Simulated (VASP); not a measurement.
# HgPt (P4/mmm) in VASP: a series of runs

Runs on HgPt. Level: PBEsol. Tasks: single point.

All numbers are computed with VASP 6.6.1; they aren't measurements. Logs are shortened: lines on timing, memory, paths and dates and some standing lists are left out, and cuts for length are marked.

## (1) The cell of the first run

Symmetry: P4/mmm, No. 123, tetragonal system. Conventional cell: a = 3.066 Å, b = 3.066 Å, c = 3.802 Å, α = 90.00°, β = 90.00°, γ = 90.00°. Within 3.9 Å of Hg (site symmetry 4/mmm) lie 8 Pt at 2.88 Å and 6 Hg at 3.07 to 3.80 Å. Pt (site symmetry 4/mmm) has 8 Hg at 2.88 Å and 6 Pt at 3.07 to 3.80 Å within 3.9 Å.

## (2) Single point, PBEsol (biaxial strain in the a-b plane: +3.0 %)

The input, INCAR:

```
  PREC = Accurate
  ENCUT = 520
  EDIFF = 1E-6
  ISMEAR = 0
  SIGMA = 0.1
  LREAL = False
  LASPH = True
  NELM = 80
  ALGO = Fast
  ISIF = 2
  LWAVE = False
  LCHARG = False
  GGA = PS
  NBANDS = 18
```

The input, KPOINTS:

```
Automatic mesh
0
Gamma
  14 14 12
```

The input, POSCAR:

```
HgPt
1.0
    3.0664181365      0.0000000000      0.0000000000
    0.0000000000      3.0664181365      0.0000000000
    0.0000000000      0.0000000000      3.8021096060
Hg Pt
1 1
Direct
    0.0000000000      0.0000000000      0.0000000000
    0.5000000000      0.5000000000      0.5000000000
```

Potentials or basis: VASP PAW PBE potentials, release 64 (Hg, Pt).

Started as:

```bash
$ cat potpaw_PBE.64/Hg/POTCAR potpaw_PBE.64/Pt/POTCAR > POTCAR
$ mpirun -np 1 vasp_std > vasp.out
```

OUTCAR:

```text
PREC = Accurate
   ENCUT = 520
   EDIFF = 1E-6
   ISMEAR = 0
   LREAL = False
   LASPH = True
   NELM = 80
   ISIF = 2
   GGA = PS

 ion  position               nearest neighbor table
   1  0.000  0.000  0.000-   2 2.88   2 2.88   2 2.88   2 2.88   2 2.88   2 2.88   2 2.88   2 2.88

   2  0.500  0.500  0.500-   1 2.88   1 2.88   1 2.88   1 2.88   1 2.88   1 2.88   1 2.88   1 2.88

  LATTYP: Found a simple tetragonal cell.
 ALAT       =     3.0664181365
 C/A-ratio  =     1.2399188358

  Lattice vectors:

 A1 = (   3.0664181365,   0.0000000000,   0.0000000000)
 A2 = (   0.0000000000,   3.0664181365,   0.0000000000)
 A3 = (   0.0000000000,   0.0000000000,   3.8021096060)

Analysis of symmetry for initial positions (statically):
=====================================================================
 Subroutine PRICEL returns:
 Original cell was already a primitive cell.

 Routine SETGRP: Setting up the symmetry group for a
 simple tetragonal supercell.

 Subroutine GETGRP returns: Found 16 space group operations
 (whereof 16 operations were pure point group operations)
 out of a pool of 16 trial point group operations.

The static configuration has the point symmetry D_4h.

Analysis of symmetry for dynamics (positions and initial velocities):
=====================================================================
 Subroutine PRICEL returns:
 Original cell was already a primitive cell.

 Routine SETGRP: Setting up the symmetry group for a
 simple tetragonal supercell.

 Subroutine GETGRP returns: Found 16 space group operations
 (whereof 16 operations were pure point group operations)
 out of a pool of 16 trial point group operations.

The dynamic configuration has the point symmetry D_4h.

 Subroutine INISYM returns: Found 16 space group operations
 (whereof 16 operations are pure point group operations),
 and found     1 'primitive' translations

----------------------------------------------------------------------------------------

                                     Primitive cell

  volume of cell :      35.7509

  direct lattice vectors                    reciprocal lattice vectors
     3.066418136  0.000000000  0.000000000     0.326113386  0.000000000  0.000000000
     0.000000000  3.066418136  0.000000000     0.000000000  0.326113386  0.000000000
     0.000000000  0.000000000  3.802109606     0.000000000  0.000000000  0.263011881

  length of vectors
     3.066418136  3.066418136  3.802109606     0.326113386  0.326113386  0.263011881

  position of ions in fractional coordinates (direct lattice)
     0.000000000  0.000000000  0.000000000
     0.500000000  0.500000000  0.500000000

  ion indices of the primitive-cell ions
   primitive index   ion index
                 1           1
                 2           2

----------------------------------------------------------------------------------------

 KPOINTS: Automatic mesh

Automatic generation of k-mesh.
 Grid dimensions read from file:
 generate k-points for:   14   14   12

 Generating k-lattice:

  Cartesian coordinates                     Fractional coordinates (reciprocal lattice)
     0.023293813  0.000000000  0.000000000     0.071428571  0.000000000  0.000000000
     0.000000000  0.023293813  0.000000000     0.000000000  0.071428571  0.000000000
     0.000000000  0.000000000  0.021917657     0.000000000  0.000000000  0.083333333

  Length of vectors
     0.023293813  0.023293813  0.021917657

  Shift w.r.t. Gamma in fractional coordinates (k-lattice)
     0.000000000  0.000000000  0.000000000

 Subroutine IBZKPT returns following result:
 ===========================================

 Found    252 irreducible k-points:

 Following reciprocal coordinates:
            Coordinates               Weight
  0.000000  0.000000  0.000000      1.000000
  0.071429  0.000000  0.000000      4.000000
  0.142857  0.000000  0.000000      4.000000
  0.214286  0.000000  0.000000      4.000000
  0.285714  0.000000  0.000000      4.000000
  0.357143  0.000000  0.000000      4.000000
[... 16 lines left out ...]
  0.285714  0.214286  0.000000      8.000000
  0.357143  0.214286  0.000000      8.000000
 [... further k-points ...]
   k-points           NKPTS =    252   k-points in BZ     NKDIM =    252   number of bands    NBANDS=     18
   number of dos      NEDOS =    301   number of ions     NIONS =      2
   total plane-waves  NPLWV =  16128
   dimension x,y,z NGX =    24 NGY =   24 NGZ =   28
   dimension x,y,z NGXF=    48 NGYF=   48 NGZF=   56
   ions per type =               1   1
   NGX,Y,Z   is equivalent  to a cutoff of  13.01, 13.01, 12.24 a.u.
   NGXF,Y,Z  is equivalent  to a cutoff of  26.02, 26.02, 24.49 a.u.
 SYSTEM =  unknown system
   PREC   = accura    normal or accurate (medium, high low for compatibility)
   ISTART =      0    job   : 0-new  1-cont  2-samecut
   ICHARG =      2    charge: 1-file 2-atom 10-const
   ISPIN  =      1    spin polarized calculation?
   LNONCOLLINEAR =      F non collinear calculations
   LSORBIT =      F    spin-orbit coupling
   LASPH  =      T    aspherical Exc in radial PAW
   ENCUT  =  520.0 eV  38.22 Ry    6.18 a.u.   5.70  5.70  7.07*2*pi/ulx,y,z
   NELM   =     80;   NELMIN=  2; NELMDL= -5     # of ELM steps
   EDIFF  = 0.1E-05   stopping-criterion for ELM
   LREAL  =      F    real-space projection
   EDIFFG = 0.1E-04   stopping-criterion for IOM
   NSW    =      0    number of steps for IOM
   IBRION =     -1    ionic relax: 0-MD 1-quasi-New 2-CG
   NFREE  =      0    steps in history (QN), initial steepest desc. (CG)
   ISIF   =      2    stress and relaxation
   ISYM   =      2    0-nonsym 1-usesym 2-fastsym
   POTIM  = 0.5000    time-step for ionic-motion
   TEBEG  =    0.0;   TEEND  =   0.0 temperature during run
   PSTRESS=    0.0 pullay stress
   NELECT =      22.0000    total number of electrons
   NUPDOWN=      -1.0000    fix difference up-down
   EMIN   =  10.00;   EMAX   =-10.00  energy-range for DOS
   EFERMI =   0.00;   METHOD = LEGACY
   ISMEAR =     0;   SIGMA  =   0.10  broadening in eV -4-tet -1-fermi 0-gaus
   EFERMI_NEDOS =   21; number of points for ismear=-14 and -15
   IALGO  =     68    algorithm
   IMIX   =      4    mixing-type and parameters
     AMIX     =   0.40;   BMIX     =  1.00
     AMIX_MAG =   1.60;   BMIX_MAG =  1.00
  volume/ion in A,a.u.               =      17.88       120.63
  Fermi-wavevector in a.u.,A,eV,Ry     =   1.392472  2.631391 26.381416  1.938979
  Thomas-Fermi vector in A             =   2.516212
   LORBIT       =      0    0 simple, 1 ext, 2 COOP (PROOUT), +10 PAW based schemes
   GGA     = PS    functional components
   LHFCALC =     F    Hartree Fock is set to
   AEXX    =    0.0000 exact exchange contribution
   IVDW    =     0    specifies the selected vdW correction
   LEPSILON=     F    determine dielectric tensor
   LRPA    =     F    only Hartree local field effects (RPA)
 non-spin polarized calculation
 RMM-DIIS sequential band-by-band and
 Gauss-broadening in eV      SIGMA  =   0.10
  energy-cutoff  :      520.00
  volume of cell :       35.75
 maximum number of plane-waves:       980
 NGX is ok and might be reduce to    24
   NGX = 11   NGY = 11   NGZ = 15

 number of electron      21.9999998 magnetization

 Free energy of the ion-electron system (eV)
  ---------------------------------------------------
  ext. energy  EPLUGINS =         0.00000000
  ---------------------------------------------------
  free energy    TOTEN  =        -7.50680888 eV

  energy without entropy =       -7.50457548  energy(sigma->0) =       -7.50569218

 E-fermi :   6.5771     XC(G=0): -12.6169

 val. band max:        6.5694781575   @ k =   0.2857   0.2143   0.5000
 cond. band min:       6.5771967219   @ k =   0.2857   0.2857   0.5000
 fundamental gap:      0.0077185644
 Fermi energy:         6.5771460257

 k-point     1 :       0.0000    0.0000    0.0000
  band No.  band energies     occupation
      1      -3.5720      2.00000
      2      -1.7949      2.00000
      3      -1.6251      2.00000
      4      -0.3284      2.00000
      5      -0.3284      2.00000
      6       0.1851      2.00000
[... 10 lines left out ...]
     17      21.4094      0.00000
     18      23.3599      0.00000

 k-point     2 :       0.0714    0.0000    0.0000
  band No.  band energies     occupation
      1      -3.4671      2.00000
      2      -1.7508      2.00000
      3      -1.5804      2.00000
      4      -0.3591      2.00000
      5      -0.3119      2.00000
      6       0.1562      2.00000
[... 10 lines left out ...]
     17      21.6950      0.00000
     18      23.4331      0.00000

 k-point     3 :       0.1429    0.0000    0.0000
  band No.  band energies     occupation
      1      -3.1613      2.00000
      2      -1.6416      2.00000
      3      -1.4321      2.00000
      4      -0.4441      2.00000
      5      -0.2652      2.00000
      6       0.0764      2.00000
[... 10 lines left out ...]
     17      21.7954      0.00000
     18      22.9166      0.00000

 k-point     4 :       0.2143    0.0000    0.0000
  band No.  band energies     occupation
      1      -2.6878      2.00000
      2      -1.4952      2.00000
      3      -1.1702      2.00000
      4      -0.5642      2.00000
      5      -0.1957      2.00000
      6      -0.0365      2.00000
[... 10 lines left out ...]
     17      21.8735      0.00000
     18      22.5105      0.00000

 k-point     5 :       0.2857    0.0000    0.0000
  band No.  band energies     occupation
      1      -2.1361      2.00000
      2      -1.2999      2.00000
      3      -0.8019      2.00000
      4      -0.6939      2.00000
      5      -0.1586      2.00000
      6      -0.1155      2.00000
[... 10 lines left out ...]
     17      21.2610      0.00000
     18      22.1604      0.00000

 k-point     6 :       0.3571    0.0000    0.0000
  band No.  band energies     occupation
      1      -1.7012      2.00000
      2      -1.0333      2.00000
      3      -0.8077      2.00000
      4      -0.2780      2.00000
      5      -0.2659      2.00000
      6      -0.0404      2.00000
[... 10 lines left out ...]
     17      20.0006      0.00000
     18      21.7393      0.00000

 k-point     7 :       0.4286    0.0000    0.0000
  band No.  band energies     occupation
      1      -1.4930      2.00000
      2      -0.8849      2.00000
      3      -0.7962      2.00000
      4      -0.3388      2.00000
      5       0.0134      2.00000
      6       0.4142      2.00000
[... 10 lines left out ...]
     17      20.2403      0.00000
     18      21.3702      0.00000

 k-point     8 :       0.5000    0.0000    0.0000
  band No.  band energies     occupation
      1      -1.4348      2.00000
      2      -0.9121      2.00000
      3      -0.7094      2.00000
      4      -0.3645      2.00000
      5       0.0331      2.00000
      6       0.8416      2.00000
[... 10 lines left out ...]
     17      21.2306      0.00000
     18      21.7084      0.00000
[... 229 lines left out ...]
     17      19.9700      0.00000
     18      20.7751      0.00000

 k-point    20 :       0.4286    0.1429    0.0000
  band No.  band energies     occupation
      1      -1.1510      2.00000
      2      -0.9799      2.00000
      3      -0.9109      2.00000
      4      -0.7801      2.00000
      5      -0.3432      2.00000
      6       1.0763      2.00000
[... 10 lines left out ...]
     17      18.4688      0.00000
     18      19.8793      0.00000

 k-point    21 :       0.5000    0.1429    0.0000
  band No.  band energies     occupation
      1      -1.0434      2.00000
      2      -1.0082      2.00000
      3      -0.9139      2.00000
      4      -0.7948      2.00000
      5      -0.3483      2.00000
      6       1.6424      2.00000
[... 10 lines left out ...]
     17      18.0278      0.00000
     18      19.4326      0.00000

 k-point    22 :       0.2143    0.2143    0.0000
  band No.  band energies     occupation
      1      -1.9307      2.00000
      2      -1.0820      2.00000
      3      -0.9963      2.00000
      4      -0.7551      2.00000
      5      -0.4069      2.00000
      6      -0.1713      2.00000
[... 10 lines left out ...]
     17      21.9092      0.00000
     18      22.4248      0.00000

 k-point    23 :       0.2857    0.2143    0.0000
  band No.  band energies     occupation
      1      -1.5767      2.00000
      2      -1.0160      2.00000
      3      -0.8801      2.00000
      4      -0.7474      2.00000
      5      -0.5085      2.00000
      6       0.0259      2.00000
[... 10 lines left out ...]
     17      20.5968      0.00000
     18      21.1734      0.00000

 k-point    24 :       0.3571    0.2143    0.0000
  band No.  band energies     occupation
      1      -1.3696      2.00000
      2      -0.9971      2.00000
      3      -0.9633      2.00000
      4      -0.6431      2.00000
      5      -0.5931      2.00000
      6       0.6674      2.00000
[... 10 lines left out ...]
     17      19.6162      0.00000
     18      19.7898      0.00000

 [... further k-points ...]
[... 5 lines left out ...]
  --------------------------------------------------------------------------------------
  -------------------------------------------------------------------------------------
  Total       -1.4186596     -1.4186596     -0.8162179      0.0000000      0.0000000      0.0000000
  in kB      -63.5771986    -63.5771986    -36.5787894      0.0000000      0.0000000      0.0000000
  external PRESSURE =     -54.5777289 kB  Pullay stress =       0.0000000 kB

 VOLUME and BASIS-vectors are now :
 -----------------------------------------------------------------------------
  energy-cutoff  :      520.00
  volume of cell :       35.75
      direct lattice vectors                 reciprocal lattice vectors
     3.066418136  0.000000000  0.000000000     0.326113386  0.000000000  0.000000000
     0.000000000  3.066418136  0.000000000     0.000000000  0.326113386  0.000000000
     0.000000000  0.000000000  3.802109606     0.000000000  0.000000000  0.263011881

 POSITION                                       TOTAL-FORCE (eV/Angst)
 -----------------------------------------------------------------------------------
      0.00000      0.00000      0.00000         0.000000      0.000000      0.000000
      1.53321      1.53321      1.90105         0.000000      0.000000      0.000000
 -----------------------------------------------------------------------------------
    total drift:                                0.000000      0.000000     -0.000000

  FREE ENERGIE OF THE ION-ELECTRON SYSTEM (eV)
  ---------------------------------------------------
  free  energy   TOTEN  =        -7.5068088820 eV

  energy  without entropy=       -7.5045754783  energy(sigma->0) =       -7.50569218
```

Run time: 2.1 min. Hardware: 1 thread of AMD EPYC 7R13, shared host; peak memory 0.25 GiB.

What came out:

```
Free energy            : -7.5068 eV
Pressure               : -5.5 GPa
Band gap on the k mesh : zero (bands 11 and 12 overlap by 3.70 eV)
```

Levels at points of the mesh, in eV from the Fermi level:
| k point | band 8 | band 9 | band 10 | band 11 | band 12 | band 13 | band 14 | band 15 |
| --- | --- | --- | --- | --- | --- | --- | --- | --- |
| (0.00, 0.00, 0.00) | -2.80 | -1.21 | -1.21 | -1.01 | 2.08 | 6.68 | 7.76 | 7.76 |
| (0.50, 0.00, 0.00) | -3.64 | -3.58 | -2.36 | -1.70 | 0.46 | 8.91 | 9.93 | 10.15 |
| (0.50, 0.50, 0.00) | -1.50 | -1.50 | -0.28 | -0.26 | -0.26 | 3.51 | 4.47 | 9.44 |
| (0.00, 0.00, 0.50) | -4.06 | -2.22 | -2.22 | -2.00 | -1.19 | 13.00 | 13.00 | 13.41 |
| (0.50, 0.00, 0.50) | -1.64 | -1.51 | -1.20 | -1.13 | -1.07 | 2.45 | 2.70 | 13.14 |
| (0.50, 0.50, 0.50) | -4.22 | -1.49 | -0.27 | 1.20 | 4.42 | 5.71 | 5.71 | 5.98 |

Caveat: the cell differs from its parent crystal (biaxial strain in the a-b plane: +3.0 %); the cell stands under tension; the PAW data sets were made with another functional, which shifts forces and pressure a little; spin-orbit coupling is left out, which moves the levels of the heavy elements.

## (3) Single point, PBEsol (15.10 Å³/atom)

This run uses another cell than the first one, of 15.10 Å³/atom.

Edit INCAR of step 2 so:

```diff
@@ -2,3 +2,3 @@
   ENCUT = 520
-  EDIFF = 1E-6
+  EDIFF = 1E-7
   ISMEAR = 0
@@ -7,3 +7,3 @@
   LASPH = True
-  NELM = 80
+  NELM = 100
   ALGO = Fast
```

The input, KPOINTS:

```
regular mesh
0
Gamma
  14 14 12
```

The input, POSCAR:

```
HgPt
1.0
    2.8475205996      0.0000000000      0.0000000000
    0.0000000000      2.8475205996      0.0000000000
    0.0000000000      0.0000000000      3.7243489260
Hg Pt
1 1
Direct
    0.0000000000      0.0000000000      0.0000000000
    0.5000000000      0.5000000000      0.5000000000
```

Potentials or basis: VASP PAW PBE potentials, release 64 (Hg, Pt).

Started as:

```bash
$ cat potpaw_PBE.64/Hg/POTCAR potpaw_PBE.64/Pt/POTCAR > POTCAR
$ mpirun -np 1 vasp_std > vasp.out
```

It took 83 s on 1 thread of Intel Xeon 8259CL, shared host; peak memory 0.26 GiB.

It converged, with:

| Property | Result |
| --- | --- |
| Free energy | -7.1261 eV |
| Pressure | 34.9 GPa |
| Band gap on the k mesh | zero (bands 11 and 12 overlap by 4.29 eV) |

Stress tensor (GPa, compression positive):
```
34.72  0.00  0.00
 0.00 34.72  0.00
 0.00  0.00 35.25
```

Levels at points of the mesh, in eV from the Fermi level:
```tsv
k point	band 7	band 8	band 9	band 10	band 11	band 12	band 13	band 14	band 15	band 16
(0.00, 0.00, 0.00)	-4.68	-3.46	-1.26	-1.26	-0.98	1.07	7.62	8.84	8.84	14.49
(0.50, 0.00, 0.00)	-4.90	-4.71	-3.54	-2.87	-2.04	1.05	9.20	10.50	10.95	11.73
(0.50, 0.50, 0.00)	-1.62	-1.62	-1.55	-0.56	-0.56	0.09	5.01	6.30	9.61	10.35
(0.00, 0.00, 0.50)	-6.65	-5.36	-2.95	-2.65	-2.65	-1.20	14.76	14.76	14.83	15.26
(0.50, 0.00, 0.50)	-4.21	-2.60	-1.82	-1.74	-1.27	-1.15	3.25	3.80	13.41	13.71
(0.50, 0.50, 0.50)	-5.35	-5.35	-2.06	0.10	2.19	5.93	6.36	6.36	6.44	6.44
```

Caveat: the cell stands under pressure; the PAW data sets were made with another functional, which shifts forces and pressure a little; spin-orbit coupling is left out, which moves the levels of the heavy elements.

(Continued in part 2 of 2.)
